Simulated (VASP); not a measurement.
# Ta4C in VASP: a series of runs

Ta4C is run at these levels: PBE; tasks: single point, relaxation of the atoms.

All numbers are computed with VASP 6.6.1; they aren't measurements. Logs are shortened: lines on timing, memory, paths and dates and some standing lists are left out, and cuts for length are marked.

## (1) The cell of the first run

The cell holds a slab with vacuum, 5 atoms: a = 3.319 Å, b = 3.319 Å, c = 20.300 Å, α = 90.00°, β = 90.00°, γ = 90.00°.

## (2) Single point, PBE

File INCAR:

```
SYSTEM = Ta4C
PREC     = Accurate       ! precision mode
ENCUT    = 520            ! plane-wave cutoff, eV
EDIFF    = 1E-6           ! SCF threshold, eV
ISMEAR   = 0              ! smearing method
SIGMA    = 0.1            ! smearing width, eV
LREAL    = .False.        ! projectors in reciprocal space
LASPH    = .True.         ! aspherical terms in the spheres
NELM     = 80             ! most SCF steps
ALGO     = Normal         ! electronic algorithm
ISIF     = 2              ! what is computed and relaxed
LWAVE    = .False.        ! write WAVECAR
LCHARG   = .False.        ! write CHGCAR
LDIPOL   = .True.       
IDIPOL   = 3            
DIPOL    = 0.5 0.5 0.356
GGA      = PE             ! functional
NBANDS   = 32             ! bands
```

File KPOINTS:

```
regular mesh
0
Gamma
  8 8 1
  0 0 0
```

File POSCAR:

```
Ta4C
1.0
    3.3189671336      0.0000000000      0.0000000000
    0.0000000000      3.3189671336      0.0000000000
    0.0000000000      0.0000000000     20.2996557667
Ta C
4 1
Direct
    0.5000000000      0.5000000000      0.1970476764
    0.0000000000      0.0000000000      0.2787970216
    0.5000000000      0.5000000000      0.3599139024
    0.0000000000      0.0000000000      0.4334879304
    0.1250000000      0.2500000000      0.5128823167
```

Potentials or basis: VASP PAW PBE potentials, release 64 (Ta_pv, C).

Started as:

```
> cat potpaw_PBE.64/Ta_pv/POTCAR potpaw_PBE.64/C/POTCAR > POTCAR
> mpirun -np 1 vasp_std > vasp.out
```

OUTCAR:

```text
SYSTEM = Ta4C
   PREC = Accurate
   ENCUT = 520
   EDIFF = 1E-6
   ISMEAR = 0
   LREAL = .False.
   LASPH = .True.
   NELM = 80
   ISIF = 2
   GGA = PE

 ion  position               nearest neighbor table
   1  0.500  0.500  0.197-   2 2.87   2 2.87   2 2.87   2 2.87   3 3.31
   2  0.000  0.000  0.279-   3 2.87   3 2.87   3 2.87   3 2.87   1 2.87   1 2.87   1 2.87   1 2.87
                             4 3.14
   3  0.500  0.500  0.360-   4 2.78   4 2.78   4 2.78   4 2.78   2 2.87   2 2.87   2 2.87   2 2.87
                             1 3.31
   4  0.000  0.000  0.433-   5 1.86   3 2.78   3 2.78   3 2.78   3 2.78   2 3.14
   5  0.125  0.250  0.513-   4 1.86

  LATTYP: Found a simple tetragonal cell.
 ALAT       =     3.3189671336
 C/A-ratio  =     6.1162569407

  Lattice vectors:

 A1 = (   3.3189671336,   0.0000000000,   0.0000000000)
 A2 = (   0.0000000000,   3.3189671336,   0.0000000000)
 A3 = (   0.0000000000,   0.0000000000,  20.2996557667)

Analysis of symmetry for initial positions (statically):
=====================================================================
 Subroutine PRICEL returns:
 Original cell was already a primitive cell.

 Routine SETGRP: Setting up the symmetry group for a
 simple tetragonal supercell.

 Subroutine GETGRP returns: Found  1 space group operations
 (whereof  1 operations were pure point group operations)
 out of a pool of 16 trial point group operations.

The static configuration has the point symmetry C_1 .

Analysis of symmetry for dynamics (positions and initial velocities):
=====================================================================
 Subroutine PRICEL returns:
 Original cell was already a primitive cell.

 Routine SETGRP: Setting up the symmetry group for a
 simple tetragonal supercell.

 Subroutine GETGRP returns: Found  1 space group operations
 (whereof  1 operations were pure point group operations)
 out of a pool of 16 trial point group operations.

The dynamic configuration has the point symmetry C_1 .

 Subroutine INISYM returns: Found  1 space group operations
 (whereof  1 operations are pure point group operations),
 and found     1 'primitive' translations

----------------------------------------------------------------------------------------

                                     Primitive cell

  volume of cell :     223.6117

  direct lattice vectors                    reciprocal lattice vectors
     3.318967134  0.000000000  0.000000000     0.301298555  0.000000000  0.000000000
     0.000000000  3.318967134  0.000000000     0.000000000  0.301298555  0.000000000
     0.000000000  0.000000000 20.299655767     0.000000000  0.000000000  0.049261919

  length of vectors
     3.318967134  3.318967134 20.299655767     0.301298555  0.301298555  0.049261919

  position of ions in fractional coordinates (direct lattice)
     0.500000000  0.500000000  0.197047676
     0.000000000  0.000000000  0.278797022
     0.500000000  0.500000000  0.359913902
     0.000000000  0.000000000  0.433487930
     0.125000000  0.250000000  0.512882317

  ion indices of the primitive-cell ions
   primitive index   ion index
                 1           1
                 2           2
                 3           3
                 4           4
                 5           5

----------------------------------------------------------------------------------------

 KPOINTS: regular mesh

Automatic generation of k-mesh.
 Grid dimensions read from file:
 generate k-points for:    8    8    1

 Generating k-lattice:

  Cartesian coordinates                     Fractional coordinates (reciprocal lattice)
     0.037662319  0.000000000  0.000000000     0.125000000  0.000000000  0.000000000
     0.000000000  0.037662319  0.000000000     0.000000000  0.125000000  0.000000000
     0.000000000  0.000000000  0.049261919     0.000000000  0.000000000  1.000000000

  Length of vectors
     0.037662319  0.037662319  0.049261919

  Shift w.r.t. Gamma in fractional coordinates (k-lattice)
     0.000000000  0.000000000  0.000000000

 Subroutine IBZKPT returns following result:
 ===========================================

 Found     34 irreducible k-points:

 Following reciprocal coordinates:
            Coordinates               Weight
  0.000000  0.000000  0.000000      1.000000
  0.125000  0.000000  0.000000      2.000000
  0.000000  0.125000  0.000000      2.000000
  0.250000  0.000000  0.000000      2.000000
  0.000000  0.250000  0.000000      2.000000
  0.375000  0.000000  0.000000      2.000000
[... 16 lines left out ...]
 -0.250000  0.250000  0.000000      2.000000
  0.375000  0.250000  0.000000      2.000000
 [... further k-points ...]
   k-points           NKPTS =     34   k-points in BZ     NKDIM =     34   number of bands    NBANDS=     32
   number of dos      NEDOS =    301   number of ions     NIONS =      5
   total plane-waves  NPLWV = 125440
   dimension x,y,z NGX =    28 NGY =   28 NGZ =  160
   dimension x,y,z NGXF=    56 NGYF=   56 NGZF=  320
   ions per type =               4   1
   NGX,Y,Z   is equivalent  to a cutoff of  14.03, 14.03, 13.10 a.u.
   NGXF,Y,Z  is equivalent  to a cutoff of  28.05, 28.05, 26.21 a.u.
 SYSTEM =  Ta4C
   PREC   = accura    normal or accurate (medium, high low for compatibility)
   ISTART =      0    job   : 0-new  1-cont  2-samecut
   ICHARG =      2    charge: 1-file 2-atom 10-const
   ISPIN  =      1    spin polarized calculation?
   LNONCOLLINEAR =      F non collinear calculations
   LSORBIT =      F    spin-orbit coupling
   LASPH  =      T    aspherical Exc in radial PAW
   ENCUT  =  520.0 eV  38.22 Ry    6.18 a.u.   6.17  6.17 37.74*2*pi/ulx,y,z
   NELM   =     80;   NELMIN=  2; NELMDL= -5     # of ELM steps
   EDIFF  = 0.1E-05   stopping-criterion for ELM
   LREAL  =      F    real-space projection
   EDIFFG = 0.1E-04   stopping-criterion for IOM
   NSW    =      0    number of steps for IOM
   IBRION =     -1    ionic relax: 0-MD 1-quasi-New 2-CG
   NFREE  =      0    steps in history (QN), initial steepest desc. (CG)
   ISIF   =      2    stress and relaxation
   ISYM   =      2    0-nonsym 1-usesym 2-fastsym
   POTIM  = 0.5000    time-step for ionic-motion
   TEBEG  =    0.0;   TEEND  =   0.0 temperature during run
   PSTRESS=    0.0 pullay stress
   NELECT =      48.0000    total number of electrons
   NUPDOWN=      -1.0000    fix difference up-down
   EMIN   =  10.00;   EMAX   =-10.00  energy-range for DOS
   EFERMI =   0.00;   METHOD = LEGACY
   ISMEAR =     0;   SIGMA  =   0.10  broadening in eV -4-tet -1-fermi 0-gaus
   EFERMI_NEDOS =   21; number of points for ismear=-14 and -15
   IALGO  =     38    algorithm
   IMIX   =      4    mixing-type and parameters
     AMIX     =   0.40;   BMIX     =  1.00
     AMIX_MAG =   1.60;   BMIX_MAG =  1.00
  volume/ion in A,a.u.               =      44.72       301.80
  Fermi-wavevector in a.u.,A,eV,Ry     =   0.980220  1.852348 13.072912  0.960832
  Thomas-Fermi vector in A             =   2.111134
   LORBIT       =      0    0 simple, 1 ext, 2 COOP (PROOUT), +10 PAW based schemes
   GGA     = PE    functional components
   LHFCALC =     F    Hartree Fock is set to
   AEXX    =    0.0000 exact exchange contribution
   IVDW    =     0    specifies the selected vdW correction
   LEPSILON=     F    determine dielectric tensor
   LRPA    =     F    only Hartree local field effects (RPA)
 non-spin polarized calculation
 Gauss-broadening in eV      SIGMA  =   0.10
  energy-cutoff  :      520.00
  volume of cell :      223.61
 maximum number of plane-waves:      6059
 NGX is ok and might be reduce to    28
   NGX = 13   NGY = 13   NGZ = 75

 dipolmoment           0.000000      0.000000     -0.248741 electrons x Angstroem

 number of electron      47.9999996 magnetization

 dipolmoment           0.000000      0.000000      0.159713 electrons x Angstroem

 Free energy of the ion-electron system (eV)
  ---------------------------------------------------
  ext. energy  EPLUGINS =         0.00000000
  ---------------------------------------------------
  free energy    TOTEN  =       -49.10969451 eV

  energy without entropy =      -49.08622017  energy(sigma->0) =      -49.09795734

 E-fermi :  -1.2197     XC(G=0):  -5.6374

 val. band max:       -1.2213961564   @ k =  -0.3750   0.5000   0.0000
 cond. band min:      -1.2074403857   @ k =   0.1250   0.2500   0.0000
 fundamental gap:      0.0139557708
 Fermi energy:        -1.2196634694

 k-point     1 :       0.0000    0.0000    0.0000
  band No.  band energies     occupation
      1     -36.2135      2.00000
      2     -36.0241      2.00000
      3     -36.0065      2.00000
      4     -35.4294      2.00000
      5     -35.3547      2.00000
      6     -35.3392      2.00000
[... 24 lines left out ...]
     31       1.1259      0.00000
     32       1.5496      0.00000

 k-point     2 :       0.1250    0.0000    0.0000
  band No.  band energies     occupation
      1     -36.2177      2.00000
      2     -36.0499      2.00000
      3     -36.0065      2.00000
      4     -35.4557      2.00000
      5     -35.4081      2.00000
      6     -35.3177      2.00000
[... 24 lines left out ...]
     31       1.2368      0.00000
     32       1.5940      0.00000

 k-point     3 :       0.0000    0.1250    0.0000
  band No.  band energies     occupation
      1     -36.2176      2.00000
      2     -36.0526      2.00000
      3     -36.0038      2.00000
      4     -35.4570      2.00000
      5     -35.3957      2.00000
      6     -35.3303      2.00000
[... 24 lines left out ...]
     31       1.2492      0.00000
     32       1.6491      0.00000

 k-point     4 :       0.2500    0.0000    0.0000
  band No.  band energies     occupation
      1     -36.2307      2.00000
      2     -36.1267      2.00000
      3     -35.9875      2.00000
      4     -35.5336      2.00000
      5     -35.4876      2.00000
      6     -35.2560      2.00000
[... 24 lines left out ...]
     31       1.2430      0.00000
     32       1.6969      0.00000

 k-point     5 :       0.0000    0.2500    0.0000
  band No.  band energies     occupation
      1     -36.2303      2.00000
      2     -36.1296      2.00000
      3     -35.9842      2.00000
      4     -35.5338      2.00000
      5     -35.4775      2.00000
      6     -35.2684      2.00000
[... 584 lines left out ...]
     31       1.4464      0.00000
     32       2.3614      0.00000

 k-point    22 :       0.2500    0.2500    0.0000
  band No.  band energies     occupation
      1     -36.2176      2.00000
      2     -36.1270      2.00000
      3     -36.0864      2.00000
      4     -35.4998      2.00000
      5     -35.4900      2.00000
      6     -35.4477      2.00000
[... 24 lines left out ...]
     31       2.1124      0.00000
     32       2.2562      0.00000

 k-point    23 :      -0.2500    0.2500    0.0000
  band No.  band energies     occupation
      1     -36.2195      2.00000
      2     -36.1102      2.00000
      3     -36.1012      2.00000
      4     -35.5151      2.00000
      5     -35.4850      2.00000
      6     -35.4402      2.00000
[... 24 lines left out ...]
     31       2.1019      0.00000
     32       2.2498      0.00000

 k-point    24 :       0.3750    0.2500    0.0000
  band No.  band energies     occupation
      1     -36.2177      2.00000
      2     -36.1871      2.00000
      3     -36.0847      2.00000
      4     -35.6008      2.00000
      5     -35.4846      2.00000
      6     -35.4515      2.00000
[... 24 lines left out ...]
     31       1.9799      0.00000
     32       2.5753      0.00000

 [... further k-points ...]

------------------------ aborting loop because EDIFF is reached ----------------------------------------

 vacuum level on the upper side and lower side of the slab       (xc-potential included)         1.166        -1.472

  FORCE on cell =-STRESS in cart. coord.  units (eV):
  Direction    XX          YY          ZZ          XY          YZ          ZX
  --------------------------------------------------------------------------------------
  -------------------------------------------------------------------------------------
  Total       -2.3502780     -3.0198683      0.2407533      0.3693328      2.1853593      1.3410330
  in kB      -16.8397349    -21.6373470      1.7249969      2.6462687     15.6580925      9.6084970
  external PRESSURE =     -12.2506950 kB  Pullay stress =       0.0000000 kB

 VOLUME and BASIS-vectors are now :
 -----------------------------------------------------------------------------
  energy-cutoff  :      520.00
  volume of cell :      223.61
      direct lattice vectors                 reciprocal lattice vectors
     3.318967134  0.000000000  0.000000000     0.301298555  0.000000000  0.000000000
     0.000000000  3.318967134  0.000000000     0.000000000  0.301298555  0.000000000
     0.000000000  0.000000000 20.299655767     0.000000000  0.000000000  0.049261919

 POSITION                                       TOTAL-FORCE (eV/Angst)
 -----------------------------------------------------------------------------------
      1.65948      1.65948      4.00000         0.048711      0.064705      1.212218
      0.00000      0.00000      5.65948         0.012029      0.105829     -1.254743
      1.65948      1.65948      7.30613        -0.151315      0.165461     -1.292028
      0.00000      0.00000      8.79966        -0.769725     -2.244101      1.204881
      0.41487      0.82974     10.41133         0.860300      1.908106      0.129671
 -----------------------------------------------------------------------------------
    total drift:                                0.000025      0.000014     -0.000105

  FREE ENERGIE OF THE ION-ELECTRON SYSTEM (eV)
  ---------------------------------------------------
  free  energy   TOTEN  =       -49.1096945093 eV

  energy  without entropy=      -49.0862201744  energy(sigma->0) =      -49.09795734

 vacuum level on the upper side and lower side of the slab         5.239         2.542
```

It took 4.2 min on 1 thread of Intel Xeon 6975P-C (Granite Rapids), shared host; peak memory 0.46 GiB.

What came out:

| Property | Result |
| --- | --- |
| Free energy | -49.1097 eV |
| Largest force | 2.661 eV/Å |
| Band gap on the k mesh | zero (band 24 reaches -0.91 eV, above the bottom of band 25 at -1.38 eV) |

Forces in eV/Å, atoms in the order of the input:
```
Ta   0.049  0.065  1.212
Ta   0.012  0.106 -1.255
Ta  -0.151  0.165 -1.292
Ta  -0.770 -2.244  1.205
C    0.860  1.908  0.130
```

Caveat: spin-orbit coupling is left out, which moves the levels of the heavy elements.

(Continued in part 2 of 2.)
